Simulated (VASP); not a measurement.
# A vacancy on the Sb site in Ge2Sb2Te5, part 5 of 9

Wanted: what a vacancy on the Sb site costs in Ge2Sb2Te5 and how the lattice relaxes round it. The start is a computed cell from the Materials Project.

VASP 6.6.1, plane waves and PAW; the level of theory is named at each step.

So far. Step 2 (The host at zero pressure): The run ended after 30 ionic steps, 0.040 eV below its first step, once forces and stress met EDIFFG = -0.03. Step 4 (The perfect supercell): The perfect cell has a gap of 0.56 eV on this mesh, with its valence-band top at 5.512 eV, and charged states follow.

### 5. Reference Sb

This step: PBE; plane waves and PAW (Sb) (VASP 6.6.1).

System of this step: Sb. Symmetry: R-3m, No. 166, trigonal system. Conventional cell: a = 4.345 Å, b = 4.345 Å, c = 11.243 Å, α = 90.00°, β = 90.00°, γ = 120.00°. Nearest to Sb lie 3 Sb at 2.92 Å.

The reference for Sb is its crystal, relaxed at the cutoff of the large cell.

The input, INCAR:

```
SYSTEM = Sb
PREC = Normal
ENCUT = 300
EDIFF = 1E-05
NELM = 120
ISMEAR = 0
SIGMA = 0.1
LREAL = Auto
ALGO = Fast
GGA = PE
NBANDS = 11
LORBIT = 11
LWAVE = .FALSE.
LCHARG = .FALSE.
KPAR = 4
LASPH = .TRUE.
IBRION = 2
NSW = 25
ISIF = 3
EDIFFG = -0.02
POTIM = 0.4
```

The input, POSCAR:

```
Sb
1.0
    3.9521431270     -2.1727090702      0.0000000000
    3.9521431270      2.1727090702      0.0000000000
    2.7576862078      0.0000000000      3.5686505544
Sb
2
Direct
    0.7670000000      0.7670000000      0.7670000000
    0.2330000000      0.2330000000      0.2330000000
```

The input, KPOINTS:

```
Automatic mesh
0
Gamma
8 8 8
0 0 0
```

Potentials, in the order of the species: Sb (PBE family, release 64).

On the command line:

```sh
mpirun -np 4 vasp_std
```

The log of the run:

```text
[banner, memory and clock lines left out]
running    4 mpi-ranks, on    1 nodes
 distrk:  each k-point on    1 cores,    4 groups
 distr:  one band on    1 cores,    1 groups

 POSCAR found type information on POSCAR Sb
 POSCAR found :  1 types and       2 ions
|                                                                             |
|               ----> ADVICE to this user running VASP <----                  |
|                                                                             |
|     You have a (more or less) 'small supercell' and for smaller cells       |
|     it is recommended to use the reciprocal-space projection scheme!        |
|     The real-space optimization is not efficient for small cells and it     |
|     is also less accurate ...                                               |
|     Therefore, set LREAL=.FALSE. in the INCAR file.                         |
|                                                                             |

 LDA part: xc-table for (Slater+PW92), standard interpolation
 POSCAR, INCAR and KPOINTS ok, starting setup
 FFT: planning ... GRIDC
 FFT: planning ... GRID_SOFT
 FFT: planning ... GRID
 WAVECAR not read
 entering main loop
       N       E                     dE             d eps       ncg     rms          rms(c)
DAV:   1     0.231159662702E+02    0.23116E+02   -0.26680E+03  1430   0.457E+02
DAV:   2    -0.702968544328E+01   -0.30146E+02   -0.29062E+02  1949   0.928E+01
DAV:   3    -0.825968645052E+01   -0.12300E+01   -0.12236E+01  1707   0.206E+01
DAV:   4    -0.826936537460E+01   -0.96789E-02   -0.96782E-02  1601   0.227E+00
DAV:   5    -0.826947342451E+01   -0.10805E-03   -0.10805E-03  1658   0.246E-01    0.298E+00
RMM:   6    -0.826847463730E+01    0.99879E-03   -0.19380E-03  1430   0.342E-01    0.179E+00
RMM:   7    -0.826799652452E+01    0.47811E-03   -0.58574E-03  1430   0.590E-01    0.760E-02
RMM:   8    -0.826817004566E+01   -0.17352E-03   -0.58459E-04  1431   0.202E-01    0.249E-02
RMM:   9    -0.826820130216E+01   -0.31257E-04   -0.10290E-04  1432   0.858E-02    0.564E-03
RMM:  10    -0.826820388927E+01   -0.25871E-05   -0.25536E-05  1121   0.420E-02
   1 F= -.82682039E+01 E0= -.82674894E+01  d E =-.826820E+01
 curvature:   0.00 expect dE= 0.000E+00 dE for cont linesearch  0.000E+00
 trial: gam= 0.00000 g(F)=  0.351E-02 g(S)=  0.318E-01 ort = 0.000E+00 (trialstep = 0.100E+01)
 search vector abs. value=  0.353E-01
 bond charge predicted
       N       E                     dE             d eps       ncg     rms          rms(c)
DAV:   1    -0.830259981588E+01   -0.34399E-01   -0.68024E-01  1475   0.372E+00    0.676E-01
RMM:   2    -0.828674755731E+01    0.15852E-01   -0.12661E-02  1430   0.725E-01    0.408E-01
RMM:   3    -0.827847401078E+01    0.82735E-02   -0.13350E-02  1430   0.572E-01    0.591E-02
RMM:   4    -0.827851052512E+01   -0.36514E-04   -0.84439E-04  1430   0.201E-01    0.750E-02
RMM:   5    -0.827850404653E+01    0.64786E-05   -0.10091E-04  1430   0.754E-02    0.112E-02
RMM:   6    -0.827850301718E+01    0.10293E-05   -0.16337E-05  1081   0.317E-02
   2 F= -.82785030E+01 E0= -.82777651E+01  d E =-.102991E-01
[... from here on, the cycles between the ionic steps are left out ...]
   3 F= -.82802727E+01 E0= -.82795359E+01  d E =-.120688E-01
   4 F= -.82802997E+01 E0= -.82795614E+01  d E =-.120959E-01
   5 F= -.82802985E+01 E0= -.82795606E+01  d E =-.120946E-01
   6 F= -.82805563E+01 E0= -.82797987E+01  d E =-.257748E-03
   7 F= -.82807642E+01 E0= -.82799697E+01  d E =-.465694E-03
   8 F= -.82807529E+01 E0= -.82798690E+01  d E =-.454356E-03
   9 F= -.82809000E+01 E0= -.82800660E+01  d E =-.601436E-03
  10 F= -.82809988E+01 E0= -.82801740E+01  d E =-.988667E-04
  11 F= -.82810096E+01 E0= -.82801819E+01  d E =-.109664E-03
 curvature:  -0.82 expect dE=-0.640E-04 dE for cont linesearch -0.130E-06
 trial: gam= 0.36382 g(F)=  0.129E-04 g(S)=  0.655E-04 ort = 0.620E-05 (trialstep = 0.150E+01)
 search vector abs. value=  0.115E-03
 bond charge predicted
       N       E                     dE             d eps       ncg     rms          rms(c)
DAV:   1    -0.828111821347E+01   -0.10909E-03   -0.40907E-03  1499   0.310E-01    0.327E-02
RMM:   2    -0.828107526005E+01    0.42953E-04   -0.93428E-05  1430   0.640E-02    0.208E-02
RMM:   3    -0.828104671725E+01    0.28543E-04   -0.49859E-05  1430   0.383E-02    0.316E-03
RMM:   4    -0.828104687869E+01   -0.16144E-06   -0.40560E-06   786   0.146E-02
  12 F= -.82810469E+01 E0= -.82802474E+01  d E =-.372630E-04
 trial-energy change:   -0.000037  1 .order   -0.000045   -0.000121    0.000032
 step:   1.1860(harm=  1.1860)  dis= 0.00135  next Energy=    -8.281057 (dE=-0.479E-04)
 reached required accuracy - stopping structural energy minimisation
```

Run time: 10 s. Hardware: 4 MPI ranks of Intel Xeon 6975P-C (Granite Rapids), shared host; peak memory 0.54 GiB.

Parts of OUTCAR (step 5):

```text
   k-points           NKPTS =     65   k-points in BZ     NKDIM =     65   number of bands    NBANDS=     11

   ENCUT  =  300.0 eV  22.05 Ry    4.70 a.u.   6.37  6.37  6.37*2*pi/ulx,y,z

   NELECT =      10.0000    total number of electrons

 E-fermi :   6.7097

 k-point     1 :       0.0000    0.0000    0.0000
  band No.  band energies     occupation
      1      -5.6879      2.00000
      2       1.5956      2.00000
      3       4.7251      2.00000
      4       4.9402      2.00000
      5       4.9402      2.00000
      6       8.6412      0.00000
      7       9.2483      0.00000
      8       9.2483      0.00000
      9      11.7970      0.00000
     10      11.7970      0.00000
    ...

  Total       -0.0154898     -0.0089597     -0.0096913      0.0000000      0.0000000     -0.0021857
  in kB       -0.3901040     -0.2256469     -0.2440710      0.0000000      0.0000000     -0.0550452
  external PRESSURE =      -0.2866073 kB  Pullay stress =       0.0000000 kB

 POSITION                                       TOTAL-FORCE (eV/Angst)
 -----------------------------------------------------------------------------------
      8.34941      0.00000      2.79462        -0.002184     -0.000000     -0.000731
      2.53629      0.00000      0.84892         0.002184      0.000000      0.000731
 -----------------------------------------------------------------------------------
    total drift:                                0.000000     -0.000000      0.000000

  FREE ENERGIE OF THE ION-ELECTRON SYSTEM (eV)
  ---------------------------------------------------
  free  energy   TOTEN  =        -8.2810468787 eV

  energy  without entropy=       -8.2794478889  energy(sigma->0) =       -8.28024738

[... 2 parts as in an earlier step ...]

[... 14 further parts left out ...]
```

The k-mesh is coarse for a metal.

The steps of the relaxation:

```tsv
step	energy less that of the first step (eV)	largest force (eV/Å)	pressure (GPa)	volume (Å³)
1	0.0000	0.2132	1.94	61.29
2	-0.0103	0.0922	-0.70	63.95
3	-0.0121	0.0019	0.10	63.17
4	-0.0121	0.0120	0.03	63.24
5	-0.0121	0.0168	0.02	63.28
6	-0.0124	0.0189	-0.03	63.34
7	-0.0126	0.0421	-0.02	63.44
8	-0.0125	0.0474	-0.08	63.62
9	-0.0127	0.0435	-0.05	63.53
10	-0.0128	0.0011	0.11	63.46
11	-0.0128	0.0130	0.08	63.48
12	-0.0128	0.0023	-0.03	63.62
```

```tsv
conventional cell, symmetrised	before	after	change
a (Å)	4.345	4.382	+0.8 %
b (Å)	4.345	4.382	+0.8 %
c (Å)	11.243	11.479	+2.1 %
volume (Å³/atom)	30.64	31.81	+3.8 %
```

The relaxed structure:

```cif
data_structure
_symmetry_space_group_name_H-M 'P 1'
_symmetry_Int_Tables_number 1
_cell_length_a 4.5870
_cell_length_b 4.5870
_cell_length_c 4.5870
_cell_angle_alpha 57.058
_cell_angle_beta 57.058
_cell_angle_gamma 57.058
_cell_volume 63.62
loop_
_atom_site_label
_atom_site_type_symbol
_atom_site_fract_x
_atom_site_fract_y
_atom_site_fract_z
_atom_site_occupancy
Sb1 Sb 0.76701 0.76701 0.76701 1
Sb2 Sb 0.23299 0.23299 0.23299 1
```

Numbers from this step:

- electronic cycles: 50
- electrons: 10
- free energy (TOTEN): -8.281 eV
- energy at zero smearing: -8.280 eV
- Fermi energy: 6.710 eV
- labelled metallic, from the levels on this mesh: yes

The run ended after 12 ionic steps, 0.013 eV below its first step, once forces and stress met EDIFFG = -0.02.

Energy at zero smearing: -8.28025 eV.

(Continued in part 6 of 9.)

[Lines on the potential files, build, host, timing and source positions are cut from VASP's logs without a mark.]

[Logs are printed without paths, hosts, clocks, repeated set-up lines and the standing remarks that a program may print on its own settings, such as how far it seeks lower states.]

[Hosts, paths, dates, database ids (printed as entryN), source tags and the programs' standing remarks are cut or masked in the printed files.]

[In band tables of VASP the shares of atoms and orbitals are scaled to a sum of 1 inside the atoms' spheres.]

[Runs that stopped without an error message from VASP are left out.]
